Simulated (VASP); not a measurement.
# TiMo (Cmmm) in VASP: single point with PBEsol

Aim: the single point of TiMo with PBEsol.

All numbers are computed with VASP 6.6.1; they aren't measurements. Logs are shortened: lines on timing, memory, paths and dates and some standing lists are left out, and cuts for length are marked.

### 1 The crystal as given

Symmetry: Cmmm, No. 65, orthorhombic system. Conventional cell: a = 3.187 Å, b = 4.721 Å, c = 4.251 Å, α = 90.00°, β = 90.00°, γ = 90.00°. Around Ti (site symmetry mmm) lie 4 Mo at 2.66 Å and 4 Ti at 2.85 Å. Mo (site symmetry mmm) is surrounded by 4 Ti at 2.66 Å and 4 Mo at 2.85 Å.

The cell comes from a database or a generator and needn't be the stable form of this composition.

### 2 Single point, PBEsol

INCAR

```
SYSTEM = TiMo
PREC = Accurate
ENCUT = 520
EDIFF = 1E-6
ISMEAR = 0
SIGMA = 0.1
LREAL = .False.
LASPH = .True.
NELM = 100
ALGO = Normal
ISIF = 2
LWAVE = .False.
LCHARG = .True.
GGA = PS
LELF = .True.
LVHAR = .True.
NBANDS = 20
```

KPOINTS

```
regular mesh
0
Gamma
  6 6 4
  0 0 0
```

POSCAR

```
TiMo
1.0
    1.5935720000     -2.3604228448      0.0000000000
    1.5935720000      2.3604228448      0.0000000000
    0.0000000000      0.0000000000      4.2507215034
Ti Mo
1 1
Direct
    0.5000000000      0.5000000000      0.5000000000
    0.0000000000      0.0000000000      0.0000000000
```

Potentials or basis: VASP PAW PBE potentials, release 64 (Ti_sv, Mo_sv).

Started as:

```sh
$ cat potpaw_PBE.64/Ti_sv/POTCAR potpaw_PBE.64/Mo_sv/POTCAR > POTCAR
$ mpirun -np 1 vasp_std > vasp.out
```

OUTCAR:

```text
SYSTEM = TiMo
   PREC = Accurate
   ENCUT = 520
   EDIFF = 1E-6
   ISMEAR = 0
   LREAL = .False.
   LASPH = .True.
   NELM = 100
   ISIF = 2
   GGA = PS

 ion  position               nearest neighbor table
   1  0.500  0.500  0.500-   2 2.66   2 2.66   2 2.66   2 2.66   2 3.18   2 3.18   2 3.18   2 3.18

   2  0.000  0.000  0.000-   1 2.66   1 2.66   1 2.66   1 2.66   1 3.18   1 3.18   1 3.18   1 3.18

  LATTYP: Found a base centered orthorhombic cell.
 ALAT       =     3.1871440000
 B/A-ratio  =     1.4812150595
 C/A-ratio  =     1.3337086443

  Lattice vectors:

 A1 = (   1.5935720000,  -2.3604228448,   0.0000000000)
 A2 = (   1.5935720000,   2.3604228448,   0.0000000000)
 A3 = (   0.0000000000,   0.0000000000,   4.2507215034)

Analysis of symmetry for initial positions (statically):
=====================================================================
 Subroutine PRICEL returns:
 Original cell was already a primitive cell.

 Routine SETGRP: Setting up the symmetry group for a
 base centered orthorhombic supercell.

 Subroutine GETGRP returns: Found  8 space group operations
 (whereof  8 operations were pure point group operations)
 out of a pool of  8 trial point group operations.

The static configuration has the point symmetry D_2h.

Analysis of symmetry for dynamics (positions and initial velocities):
=====================================================================
 Subroutine PRICEL returns:
 Original cell was already a primitive cell.

 Routine SETGRP: Setting up the symmetry group for a
 base centered orthorhombic supercell.

 Subroutine GETGRP returns: Found  8 space group operations
 (whereof  8 operations were pure point group operations)
 out of a pool of  8 trial point group operations.

The dynamic configuration has the point symmetry D_2h.

 Subroutine INISYM returns: Found  8 space group operations
 (whereof  8 operations are pure point group operations),
 and found     1 'primitive' translations

----------------------------------------------------------------------------------------

                                     Primitive cell

  volume of cell :      31.9782

  direct lattice vectors                    reciprocal lattice vectors
     1.593572000 -2.360422845  0.000000000     0.313760533 -0.211826454  0.000000000
     1.593572000  2.360422845  0.000000000     0.313760533  0.211826454  0.000000000
     0.000000000  0.000000000  4.250721503     0.000000000  0.000000000  0.235254180

  length of vectors
     2.847993632  2.847993632  4.250721503     0.378571154  0.378571154  0.235254180

  position of ions in fractional coordinates (direct lattice)
     0.500000000  0.500000000  0.500000000
     0.000000000  0.000000000  0.000000000

  ion indices of the primitive-cell ions
   primitive index   ion index
                 1           1
                 2           2

----------------------------------------------------------------------------------------

 KPOINTS: regular mesh

Automatic generation of k-mesh.
 Grid dimensions read from file:
 generate k-points for:    6    6    4

 Generating k-lattice:

  Cartesian coordinates                     Fractional coordinates (reciprocal lattice)
     0.052293422 -0.035304409  0.000000000     0.166666667  0.000000000  0.000000000
     0.052293422  0.035304409  0.000000000     0.000000000  0.166666667  0.000000000
     0.000000000  0.000000000  0.058813545     0.000000000  0.000000000  0.250000000

  Length of vectors
     0.063095192  0.063095192  0.058813545

  Shift w.r.t. Gamma in fractional coordinates (k-lattice)
     0.000000000  0.000000000  0.000000000

 Subroutine IBZKPT returns following result:
 ===========================================

 Found     39 irreducible k-points:

 Following reciprocal coordinates:
            Coordinates               Weight
  0.000000  0.000000  0.000000      1.000000
  0.166667  0.000000  0.000000      4.000000
  0.333333  0.000000  0.000000      4.000000
  0.500000 -0.000000  0.000000      2.000000
  0.166667  0.166667  0.000000      2.000000
  0.333333  0.166667  0.000000      4.000000
[... 16 lines left out ...]
  0.333333  0.333333  0.250000      4.000000
  0.500000  0.333333  0.250000      8.000000
 [... further k-points ...]
   k-points           NKPTS =     39   k-points in BZ     NKDIM =     39   number of bands    NBANDS=     20
   number of dos      NEDOS =    301   number of ions     NIONS =      2
   total plane-waves  NPLWV =  18432
   dimension x,y,z NGX =    24 NGY =   24 NGZ =   32
   dimension x,y,z NGXF=    48 NGYF=   48 NGZF=   64
   ions per type =               1   1
   NGX,Y,Z   is equivalent  to a cutoff of  14.01, 14.01, 12.52 a.u.
   NGXF,Y,Z  is equivalent  to a cutoff of  28.02, 28.02, 25.03 a.u.
 SYSTEM =  TiMo
   PREC   = accura    normal or accurate (medium, high low for compatibility)
   ISTART =      0    job   : 0-new  1-cont  2-samecut
   ICHARG =      2    charge: 1-file 2-atom 10-const
   ISPIN  =      1    spin polarized calculation?
   LNONCOLLINEAR =      F non collinear calculations
   LSORBIT =      F    spin-orbit coupling
   LASPH  =      T    aspherical Exc in radial PAW
   ENCUT  =  520.0 eV  38.22 Ry    6.18 a.u.   5.30  5.30  7.90*2*pi/ulx,y,z
   NELM   =    100;   NELMIN=  2; NELMDL= -5     # of ELM steps
   EDIFF  = 0.1E-05   stopping-criterion for ELM
   LREAL  =      F    real-space projection
   EDIFFG = 0.1E-04   stopping-criterion for IOM
   NSW    =      0    number of steps for IOM
   IBRION =     -1    ionic relax: 0-MD 1-quasi-New 2-CG
   NFREE  =      0    steps in history (QN), initial steepest desc. (CG)
   ISIF   =      2    stress and relaxation
   ISYM   =      2    0-nonsym 1-usesym 2-fastsym
   POTIM  = 0.5000    time-step for ionic-motion
   TEBEG  =    0.0;   TEEND  =   0.0 temperature during run
   PSTRESS=    0.0 pullay stress
   NELECT =      26.0000    total number of electrons
   NUPDOWN=      -1.0000    fix difference up-down
   EMIN   =  10.00;   EMAX   =-10.00  energy-range for DOS
   EFERMI =   0.00;   METHOD = LEGACY
   ISMEAR =     0;   SIGMA  =   0.10  broadening in eV -4-tet -1-fermi 0-gaus
   EFERMI_NEDOS =   21; number of points for ismear=-14 and -15
   IALGO  =     38    algorithm
   IMIX   =      4    mixing-type and parameters
     AMIX     =   0.40;   BMIX     =  1.00
     AMIX_MAG =   1.60;   BMIX_MAG =  1.00
  volume/ion in A,a.u.               =      15.99       107.90
  Fermi-wavevector in a.u.,A,eV,Ry     =   1.527969  2.887443 31.765379  2.334689
  Thomas-Fermi vector in A             =   2.635792
   LORBIT       =      0    0 simple, 1 ext, 2 COOP (PROOUT), +10 PAW based schemes
   GGA     = PS    functional components
   LHFCALC =     F    Hartree Fock is set to
   AEXX    =    0.0000 exact exchange contribution
   IVDW    =     0    specifies the selected vdW correction
   LEPSILON=     F    determine dielectric tensor
   LRPA    =     F    only Hartree local field effects (RPA)
 non-spin polarized calculation
 Gauss-broadening in eV      SIGMA  =   0.10
  energy-cutoff  :      520.00
  volume of cell :       31.98
 maximum number of plane-waves:       876
 NGX is ok and might be reduce to    24
   NGX = 11   NGY = 11   NGZ = 15

 number of electron      25.9999998 magnetization

 Free energy of the ion-electron system (eV)
  ---------------------------------------------------
  ext. energy  EPLUGINS =         0.00000000
  ---------------------------------------------------
  free energy    TOTEN  =       -20.26892151 eV

  energy without entropy =      -20.26047436  energy(sigma->0) =      -20.26469793

 E-fermi :  10.0740     XC(G=0): -12.7138

 val. band max:       10.0141141184   @ k =   0.3333   0.1667   0.5000
 cond. band min:      10.1140046318   @ k =   0.3333   0.0000   0.0000
 fundamental gap:      0.0998905135
 Fermi energy:        10.0739579697

 k-point     1 :       0.0000    0.0000    0.0000
  band No.  band energies     occupation
      1     -50.0726      2.00000
      2     -46.0171      2.00000
      3     -24.4165      2.00000
      4     -23.8899      2.00000
      5     -23.7244      2.00000
      6     -22.1462      2.00000
[... 12 lines left out ...]
     19      13.1481      0.00000
     20      15.5869      0.00000

 k-point     2 :       0.1667    0.0000    0.0000
  band No.  band energies     occupation
      1     -50.0499      2.00000
      2     -46.0020      2.00000
      3     -24.3521      2.00000
      4     -24.0175      2.00000
      5     -23.7896      2.00000
      6     -22.2603      2.00000
[... 12 lines left out ...]
     19      13.4929      0.00000
     20      17.2364      0.00000

 k-point     3 :       0.3333    0.0000    0.0000
  band No.  band energies     occupation
      1     -50.0042      2.00000
      2     -45.9717      2.00000
      3     -24.3509      2.00000
      4     -24.2142      2.00000
      5     -23.8308      2.00000
      6     -22.5135      2.00000
[... 12 lines left out ...]
     19      13.6286      0.00000
     20      19.5475      0.00000

 k-point     4 :       0.5000   -0.0000    0.0000
  band No.  band energies     occupation
      1     -49.9812      2.00000
      2     -45.9565      2.00000
      3     -24.5205      2.00000
      4     -24.1397      2.00000
      5     -23.8428      2.00000
      6     -22.6388      2.00000
[... 12 lines left out ...]
     19      15.6581      0.00000
     20      16.4077      0.00000

 k-point     5 :       0.1667    0.1667    0.0000
  band No.  band energies     occupation
      1     -50.0219      2.00000
      2     -45.9847      2.00000
      3     -24.2449      2.00000
      4     -24.1153      2.00000
      5     -23.9277      2.00000
      6     -22.3542      2.00000
[... 12 lines left out ...]
     19      13.6082      0.00000
     20      19.1710      0.00000

 k-point     6 :       0.3333    0.1667    0.0000
  band No.  band energies     occupation
      1     -49.9813      2.00000
      2     -45.9565      2.00000
      3     -24.3636      2.00000
      4     -24.1419      2.00000
      5     -24.0145      2.00000
      6     -22.5299      2.00000
[... 12 lines left out ...]
     19      14.1140      0.00000
     20      18.7254      0.00000

 k-point     7 :       0.5000    0.1667    0.0000
  band No.  band energies     occupation
      1     -49.9689      2.00000
      2     -45.9458      2.00000
      3     -24.4867      2.00000
      4     -24.1558      2.00000
      5     -23.9920      2.00000
      6     -22.5967      2.00000
[... 12 lines left out ...]
     19      15.8254      0.00000
     20      16.9625      0.00000
[... 277 lines left out ...]
 k-point    20 :       0.5000    0.1667    0.2500
  band No.  band energies     occupation
      1     -49.9684      2.00000
      2     -45.9460      2.00000
      3     -24.5148      2.00000
      4     -24.1995      2.00000
      5     -23.9986      2.00000
      6     -22.5625      2.00000
[... 12 lines left out ...]
     19      15.7202      0.00000
     20      16.4318      0.00000

 k-point    21 :      -0.3333    0.1667    0.2500
  band No.  band energies     occupation
      1     -49.9960      2.00000
      2     -45.9654      2.00000
      3     -24.3165      2.00000
      4     -24.2200      2.00000
      5     -23.9480      2.00000
      6     -22.4549      2.00000
[... 12 lines left out ...]
     19      13.7699      0.00000
     20      16.5259      0.00000

 k-point    22 :      -0.1667    0.1667    0.2500
  band No.  band energies     occupation
      1     -50.0359      2.00000
      2     -45.9948      2.00000
      3     -24.2856      2.00000
      4     -23.9527      2.00000
      5     -23.9463      2.00000
      6     -22.2503      2.00000
[... 12 lines left out ...]
     19      14.2060      0.00000
     20      14.5467      0.00000

 k-point    23 :       0.3333    0.3333    0.2500
  band No.  band energies     occupation
      1     -49.9508      2.00000
      2     -45.9328      2.00000
      3     -24.3566      2.00000
      4     -24.3204      2.00000
      5     -24.1623      2.00000
      6     -22.5089      2.00000
[... 12 lines left out ...]
     19      16.6729      0.00000
     20      18.6046      0.00000

 k-point    24 :       0.5000    0.3333    0.2500
  band No.  band energies     occupation
      1     -49.9431      2.00000
      2     -45.9257      2.00000
      3     -24.4971      2.00000
      4     -24.2175      2.00000
      5     -24.1322      2.00000
      6     -22.5940      2.00000
[... 12 lines left out ...]
     19      15.8453      0.00000
     20      18.2421      0.00000

 [... further k-points ...]

------------------------ aborting loop because EDIFF is reached ----------------------------------------

  FORCE on cell =-STRESS in cart. coord.  units (eV):
  Direction    XX          YY          ZZ          XY          YZ          ZX
  --------------------------------------------------------------------------------------
  -------------------------------------------------------------------------------------
  Total       -1.4443696     -1.3597229     -1.0364673      0.0000000      0.0000000      0.0000000
  in kB      -72.3660331    -68.1250511    -51.9292511      0.0000000      0.0000000      0.0000000
  external PRESSURE =     -64.1401118 kB  Pullay stress =       0.0000000 kB

 VOLUME and BASIS-vectors are now :
 -----------------------------------------------------------------------------
  energy-cutoff  :      520.00
  volume of cell :       31.98
      direct lattice vectors                 reciprocal lattice vectors
     1.593572000 -2.360422845  0.000000000     0.313760533 -0.211826454  0.000000000
     1.593572000  2.360422845  0.000000000     0.313760533  0.211826454  0.000000000
     0.000000000  0.000000000  4.250721503     0.000000000  0.000000000  0.235254180

 POSITION                                       TOTAL-FORCE (eV/Angst)
 -----------------------------------------------------------------------------------
      1.59357      0.00000      2.12536        -0.000000      0.000000      0.000000
      0.00000      0.00000      0.00000         0.000000      0.000000      0.000000
 -----------------------------------------------------------------------------------
    total drift:                                0.000000      0.000000     -0.000000

  FREE ENERGIE OF THE ION-ELECTRON SYSTEM (eV)
  ---------------------------------------------------
  free  energy   TOTEN  =       -20.2689215102 eV

  energy  without entropy=      -20.2604743581  energy(sigma->0) =      -20.26469793
```

Wall time 15 s (1 thread of Intel Xeon Platinum 8488C (Sapphire Rapids), shared host); peak memory 0.16 GiB.

What came out:

| Property | Result |
| --- | --- |
| Free energy | -20.2689 eV |
| Pressure | -6.4 GPa |
| Band gap on the k mesh | none (metal or under the smearing width) |

Caveat: the k mesh is coarse (spacing up to 0.40 Å⁻¹), so the values aren't converged; the PAW data sets were made with another functional, which shifts forces and pressure a little.
